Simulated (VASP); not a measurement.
# HfRu (Pm-3m) in VASP: a series of runs

HfRu is run at these levels: r2SCAN; tasks: single point, relaxation of cell and atoms, relaxation of the atoms.

All numbers are computed with VASP 6.6.1; they aren't measurements. Logs are shortened: lines on timing, memory, paths and dates and some standing lists are left out, and cuts for length are marked.

## (1) The cell of the first run

Symmetry: Pm-3m, No. 221, cubic system. Conventional cell: a = 3.251 Å, b = 3.251 Å, c = 3.251 Å, α = 90.00°, β = 90.00°, γ = 90.00°. Within 3.7 Å of Hf (site symmetry m-3m) lie 8 Ru at 2.82 Å and 6 Hf at 3.25 Å. Ru (site symmetry m-3m) has 8 Hf at 2.82 Å and 6 Ru at 3.25 Å within 3.7 Å.

## (2) Single point, r2SCAN

POSCAR reads:

```
HfRu
1.0
    3.2512460800      0.0000000000      0.0000000000
    0.0000000000      3.2512460800      0.0000000000
    0.0000000000      0.0000000000      3.2512460800
Hf Ru
1 1
Direct
    0.0000000000      0.0000000000      0.0000000000
    0.5000000000      0.5000000000      0.5000000000
```

INCAR.step1 reads:

```
PREC = Accurate
ENCUT = 520
ISMEAR = -1
SIGMA = 0.1
LREAL = F
LASPH = T
NELM = 60
NBANDS = 19
GGA = PE
ALGO = Normal
EDIFF = 1E-4
LWAVE = T
LCHARG = F
```

INCAR.step2 reads:

```
PREC = Accurate
ENCUT = 520
EDIFF = 1E-6
ISMEAR = -1
SIGMA = 0.1
LREAL = F
LASPH = T
NELM = 60
ALGO = Normal
ISIF = 2
LWAVE = F
LCHARG = F
METAGGA = R2SCAN
LMIXTAU = T
NBANDS = 19
ISTART = 1
```

KPOINTS reads:

```
regular mesh
0
Gamma
  10 10 10
```

Potentials or basis: VASP PAW PBE potentials, release 64 (Hf_pv, Ru_pv).

Command:

```sh
> cat potpaw_PBE.64/Hf_pv/POTCAR potpaw_PBE.64/Ru_pv/POTCAR > POTCAR
> cp INCAR.step1 INCAR
> mpirun -np 1 vasp_std > vasp.out
> cp INCAR.step2 INCAR
> mpirun -np 1 vasp_std > vasp.out
```

OUTCAR:

```text
PREC = Accurate
   ENCUT = 520
   EDIFF = 1E-6
   ISMEAR = -1
   LREAL = F
   LASPH = T
   NELM = 60
   ISIF = 2
   METAGGA = R2SCAN
   ISTART = 1

 ion  position               nearest neighbor table
   1  0.000  0.000  0.000-   2 2.82   2 2.82   2 2.82   2 2.82   2 2.82   2 2.82   2 2.82   2 2.82

   2  0.500  0.500  0.500-   1 2.82   1 2.82   1 2.82   1 2.82   1 2.82   1 2.82   1 2.82   1 2.82

  LATTYP: Found a simple cubic cell.
 ALAT       =     3.2512460800

  Lattice vectors:

 A1 = (   3.2512460800,   0.0000000000,   0.0000000000)
 A2 = (   0.0000000000,   3.2512460800,   0.0000000000)
 A3 = (   0.0000000000,   0.0000000000,   3.2512460800)

Analysis of symmetry for initial positions (statically):
=====================================================================
 Subroutine PRICEL returns:
 Original cell was already a primitive cell.

 Routine SETGRP: Setting up the symmetry group for a
 simple cubic supercell.

 Subroutine GETGRP returns: Found 48 space group operations
 (whereof 48 operations were pure point group operations)
 out of a pool of 48 trial point group operations.

The static configuration has the point symmetry O_h .

Analysis of symmetry for dynamics (positions and initial velocities):
=====================================================================
 Subroutine PRICEL returns:
 Original cell was already a primitive cell.

 Routine SETGRP: Setting up the symmetry group for a
 simple cubic supercell.

 Subroutine GETGRP returns: Found 48 space group operations
 (whereof 48 operations were pure point group operations)
 out of a pool of 48 trial point group operations.

The dynamic configuration has the point symmetry O_h .

 Subroutine INISYM returns: Found 48 space group operations
 (whereof 48 operations are pure point group operations),
 and found     1 'primitive' translations

----------------------------------------------------------------------------------------

                                     Primitive cell

  volume of cell :      34.3676

  direct lattice vectors                    reciprocal lattice vectors
     3.251246080  0.000000000  0.000000000     0.307574381  0.000000000  0.000000000
     0.000000000  3.251246080  0.000000000     0.000000000  0.307574381  0.000000000
     0.000000000  0.000000000  3.251246080     0.000000000  0.000000000  0.307574381

  length of vectors
     3.251246080  3.251246080  3.251246080     0.307574381  0.307574381  0.307574381

  position of ions in fractional coordinates (direct lattice)
     0.000000000  0.000000000  0.000000000
     0.500000000  0.500000000  0.500000000

  ion indices of the primitive-cell ions
   primitive index   ion index
                 1           1
                 2           2

----------------------------------------------------------------------------------------

 KPOINTS: regular mesh

Automatic generation of k-mesh.
 Grid dimensions read from file:
 generate k-points for:   10   10   10

 Generating k-lattice:

  Cartesian coordinates                     Fractional coordinates (reciprocal lattice)
     0.030757438  0.000000000  0.000000000     0.100000000  0.000000000  0.000000000
     0.000000000  0.030757438  0.000000000     0.000000000  0.100000000  0.000000000
     0.000000000  0.000000000  0.030757438     0.000000000  0.000000000  0.100000000

  Length of vectors
     0.030757438  0.030757438  0.030757438

  Shift w.r.t. Gamma in fractional coordinates (k-lattice)
     0.000000000  0.000000000  0.000000000

 Subroutine IBZKPT returns following result:
 ===========================================

 Found     56 irreducible k-points:

 Following reciprocal coordinates:
            Coordinates               Weight
  0.000000  0.000000  0.000000      1.000000
  0.100000  0.000000  0.000000      6.000000
  0.200000  0.000000  0.000000      6.000000
  0.300000  0.000000  0.000000      6.000000
  0.400000  0.000000  0.000000      6.000000
  0.500000  0.000000  0.000000      3.000000
[... 16 lines left out ...]
  0.200000  0.100000  0.100000     24.000000
  0.300000  0.100000  0.100000     24.000000
 [... further k-points ...]
   k-points           NKPTS =     56   k-points in BZ     NKDIM =     56   number of bands    NBANDS=     19
   number of dos      NEDOS =    301   number of ions     NIONS =      2
   total plane-waves  NPLWV =  13824
   dimension x,y,z NGX =    24 NGY =   24 NGZ =   24
   dimension x,y,z NGXF=    48 NGYF=   48 NGZF=   48
   ions per type =               1   1
   NGX,Y,Z   is equivalent  to a cutoff of  12.27, 12.27, 12.27 a.u.
   NGXF,Y,Z  is equivalent  to a cutoff of  24.54, 24.54, 24.54 a.u.
 SYSTEM =  unknown system
   PREC   = accura    normal or accurate (medium, high low for compatibility)
   ISTART =      1    job   : 0-new  1-cont  2-samecut
   ICHARG =      0    charge: 1-file 2-atom 10-const
   ISPIN  =      1    spin polarized calculation?
   LNONCOLLINEAR =      F non collinear calculations
   LSORBIT =      F    spin-orbit coupling
   LASPH  =      T    aspherical Exc in radial PAW
   ENCUT  =  520.0 eV  38.22 Ry    6.18 a.u.   6.05  6.05  6.05*2*pi/ulx,y,z
   NELM   =     60;   NELMIN=  2; NELMDL=  0     # of ELM steps
   EDIFF  = 0.1E-05   stopping-criterion for ELM
   LREAL  =      F    real-space projection
   EDIFFG = 0.1E-04   stopping-criterion for IOM
   NSW    =      0    number of steps for IOM
   IBRION =     -1    ionic relax: 0-MD 1-quasi-New 2-CG
   NFREE  =      0    steps in history (QN), initial steepest desc. (CG)
   ISIF   =      2    stress and relaxation
   ISYM   =      2    0-nonsym 1-usesym 2-fastsym
   POTIM  = 0.5000    time-step for ionic-motion
   TEBEG  =    0.0;   TEEND  =   0.0 temperature during run
   PSTRESS=    0.0 pullay stress
   NELECT =      24.0000    total number of electrons
   NUPDOWN=      -1.0000    fix difference up-down
   EMIN   =  10.00;   EMAX   =-10.00  energy-range for DOS
   EFERMI =   0.00;   METHOD = LEGACY
   ISMEAR =    -1;   SIGMA  =   0.10  broadening in eV -4-tet -1-fermi 0-gaus
   EFERMI_NEDOS =   21; number of points for ismear=-14 and -15
   IALGO  =     38    algorithm
   IMIX   =      4    mixing-type and parameters
     AMIX     =   0.40;   BMIX     =  1.00
     AMIX_MAG =   1.60;   BMIX_MAG =  1.00
  volume/ion in A,a.u.               =      17.18       115.96
  Fermi-wavevector in a.u.,A,eV,Ry     =   1.452431  2.744696 28.702235  2.109555
  Thomas-Fermi vector in A             =   2.569813
   LORBIT       =      0    0 simple, 1 ext, 2 COOP (PROOUT), +10 PAW based schemes
   METAGGA = R2SCAN    functional components
   LHFCALC =     F    Hartree Fock is set to
   AEXX    =    0.0000 exact exchange contribution
   IVDW    =     0    specifies the selected vdW correction
   LEPSILON=     F    determine dielectric tensor
   LRPA    =     F    only Hartree local field effects (RPA)
 non-spin polarized calculation
  energy-cutoff  :      520.00
  volume of cell :       34.37
 maximum number of plane-waves:       952
   NGX = 13   NGY = 13   NGZ = 13

 number of electron      24.0000012 magnetization

 Free energy of the ion-electron system (eV)
  ---------------------------------------------------
  ext. energy  EPLUGINS =         0.00000000
  ---------------------------------------------------
  free energy    TOTEN  =       -72.37572029 eV

  energy without entropy =      -72.35993441  energy(sigma->0) =      -72.36782735

 E-fermi :   8.3549     XC(G=0): -13.6896

 val. band max:        8.3333001454   @ k =   0.4000   0.1000   0.0000
 cond. band min:       8.4102917353   @ k =   0.5000   0.1000   0.1000
 fundamental gap:      0.0769915899
 Fermi energy:         8.3548873283

 k-point     1 :       0.0000    0.0000    0.0000
  band No.  band energies     occupation
      1     -35.7145      2.00000
      2     -35.7145      2.00000
      3     -35.7145      2.00000
      4     -23.4443      2.00000
      5     -23.4443      2.00000
      6     -23.4443      2.00000
[... 11 lines left out ...]
     18      16.9032      0.00000
     19      16.9032      0.00000

 k-point     2 :       0.1000    0.0000    0.0000
  band No.  band energies     occupation
      1     -35.7226      2.00000
      2     -35.7133      2.00000
      3     -35.7133      2.00000
      4     -23.4820      2.00000
      5     -23.4434      2.00000
      6     -23.4434      2.00000
[... 11 lines left out ...]
     18      16.2672      0.00000
     19      17.9803      0.00000

 k-point     3 :       0.2000    0.0000    0.0000
  band No.  band energies     occupation
      1     -35.7437      2.00000
      2     -35.7102      2.00000
      3     -35.7102      2.00000
      4     -23.5796      2.00000
      5     -23.4410      2.00000
      6     -23.4410      2.00000
[... 11 lines left out ...]
     18      15.0361      0.00000
     19      17.5025      0.00000

 k-point     4 :       0.3000    0.0000    0.0000
  band No.  band energies     occupation
      1     -35.7696      2.00000
      2     -35.7064      2.00000
      3     -35.7064      2.00000
      4     -23.6979      2.00000
      5     -23.4380      2.00000
      6     -23.4380      2.00000
[... 11 lines left out ...]
     18      14.3096      0.00000
     19      17.5024      0.00000

 k-point     5 :       0.4000    0.0000    0.0000
  band No.  band energies     occupation
      1     -35.7905      2.00000
      2     -35.7033      2.00000
      3     -35.7033      2.00000
      4     -23.7918      2.00000
      5     -23.4356      2.00000
      6     -23.4356      2.00000
[... 11 lines left out ...]
     18      14.4691      0.00000
     19      17.5024      0.00000
[... 334 lines left out ...]
      2     -35.8021      2.00000
      3     -35.6933      2.00000
      4     -23.7410      2.00000
      5     -23.7410      2.00000
      6     -23.3965      2.00000
[... 11 lines left out ...]
     18      14.5704      0.00000
     19      18.5098      0.00000

 k-point    22 :       0.1000    0.1000    0.1000
  band No.  band energies     occupation
      1     -35.7216      2.00000
      2     -35.7216      2.00000
      3     -35.7183      2.00000
      4     -23.4898      2.00000
      5     -23.4730      2.00000
      6     -23.4730      2.00000
[... 11 lines left out ...]
     18      17.8658      0.00000
     19      17.8660      0.00000

 k-point    23 :       0.2000    0.1000    0.1000
  band No.  band energies     occupation
      1     -35.7425      2.00000
      2     -35.7184      2.00000
      3     -35.7170      2.00000
      4     -23.5743      2.00000
      5     -23.4753      2.00000
      6     -23.4708      2.00000
[... 11 lines left out ...]
     18      16.5761      0.00000
     19      17.5023      0.00000

 k-point    24 :       0.3000    0.1000    0.1000
  band No.  band energies     occupation
      1     -35.7692      2.00000
      2     -35.7145      2.00000
      3     -35.7144      2.00000
      4     -23.6874      2.00000
      5     -23.4681      2.00000
      6     -23.4673      2.00000
[... 11 lines left out ...]
     18      15.3870      0.00000
     19      17.5023      0.00000

 [... further k-points ...]

------------------------ aborting loop because EDIFF is reached ----------------------------------------

  FORCE on cell =-STRESS in cart. coord.  units (eV):
  Direction    XX          YY          ZZ          XY          YZ          ZX
  --------------------------------------------------------------------------------------
  -------------------------------------------------------------------------------------
  Total       -1.0748462     -1.0748462     -1.0748462     -0.0000000      0.0000000     -0.0000000
  in kB      -50.1080370    -50.1080370    -50.1080370     -0.0000000      0.0000000     -0.0000000
  external PRESSURE =     -50.1080370 kB  Pullay stress =       0.0000000 kB

 VOLUME and BASIS-vectors are now :
 -----------------------------------------------------------------------------
  energy-cutoff  :      520.00
  volume of cell :       34.37
      direct lattice vectors                 reciprocal lattice vectors
     3.251246080  0.000000000  0.000000000     0.307574381  0.000000000  0.000000000
     0.000000000  3.251246080  0.000000000     0.000000000  0.307574381  0.000000000
     0.000000000  0.000000000  3.251246080     0.000000000  0.000000000  0.307574381

 POSITION                                       TOTAL-FORCE (eV/Angst)
 -----------------------------------------------------------------------------------
      0.00000      0.00000      0.00000         0.000000      0.000000      0.000000
      1.62562      1.62562      1.62562         0.000000      0.000000      0.000000
 -----------------------------------------------------------------------------------
    total drift:                                0.000000      0.000000     -0.000000

  FREE ENERGIE OF THE ION-ELECTRON SYSTEM (eV)
  ---------------------------------------------------
  free  energy   TOTEN  =       -72.3757202893 eV

  energy  without entropy=      -72.3599344123  energy(sigma->0) =      -72.36782735
```

Run time: 2.6 min. Hardware: 1 thread of Intel Xeon 8259CL, shared host; peak memory 0.17 GiB.

Results:

| Quantity | Value |
| --- | --- |
| Free energy | -72.3757 eV |
| Pressure | -5.0 GPa |
| Band gap on the k mesh | zero (bands 12 and 13 overlap by 1.63 eV) |

Caveat: the cell stands under tension; the PAW data sets were made with another functional, which shifts forces and pressure a little; spin-orbit coupling is left out, which moves the levels of the heavy elements.

(Part 1 of 2 ends here.)
